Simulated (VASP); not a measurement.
Data:

```xyz
2
Lattice="2.8072 0.0000 0.0000 0.0000 2.8072 0.0000 0.0000 0.0000 2.8072" Properties=species:S:1:pos:R:3 pbc="T T T"
Cr     0.0000     0.0000     0.0000
Cr     1.4036     1.4036     1.4036
```

These are non-magnetic (not spin-polarised) PBEsol GGA, VASP's PBE PAW potentials (set 64) (plane waves; VASP) values and carry that method's errors. Run with 530 eV cut-off, 12×12×12 Γ-centred mesh, first-order Methfessel-Paxton smearing of 0.10 eV, potentials Cr_pv.

Finite-difference elastic constants of metals are sensitive to mesh and smearing; shear constants can be off by tens of GPa.

Problem. Give the elastic stiffness tensor with the ions relaxed (GPa, in the frame of the cell).

Solution. 
```
     xx   yy   zz    yz    xz    xy
--  ---  ---  ---  ----  ----  ----
xx  536  163  163   0.0   0.0   0.0
yy  163  536  163   0.0   0.0   0.0
zz  163  163  536   0.0   0.0   0.0
yz  0.0  0.0  0.0  93.3   0.0   0.0
xz  0.0  0.0  0.0   0.0  93.3   0.0
xy  0.0  0.0  0.0   0.0   0.0  93.3
```

Problem. Predict the Hill bulk modulus, Hill shear modulus, Young's modulus, Poisson's ratio.

Solution. 
```yaml
hill_bulk_modulus: 288 GPa
hill_shear_modulus: 124 GPa
Young's modulus: 324 GPa
Poisson's ratio: 0.312
```

Measured: C11 394 GPa at 4 K (computed value off by +36.1 %), C12 88.0 GPa at 4 K (computed value off by +85.7 %), C44 104 GPa at 4 K (computed value off by -10.3 %), as given by Baptiste Bienvenu et al., Acta Materialia (2020), arXiv:2105.09651. The calculation is for a static lattice, while the measured C11, C12, C44 hold thermal and zero-point effects, which are part of the difference. So is magnetism: real Cr is antiferromagnetic at low temperature, and the calculation leaves this out, so the misses aren't those of the functional alone.

The crystal is bcc Cr in its two-atom cubic cell, held non-magnetic. It was relaxed first, which changed the volume by -7 %. The run is not spin-polarised, so no magnetic state was tried.
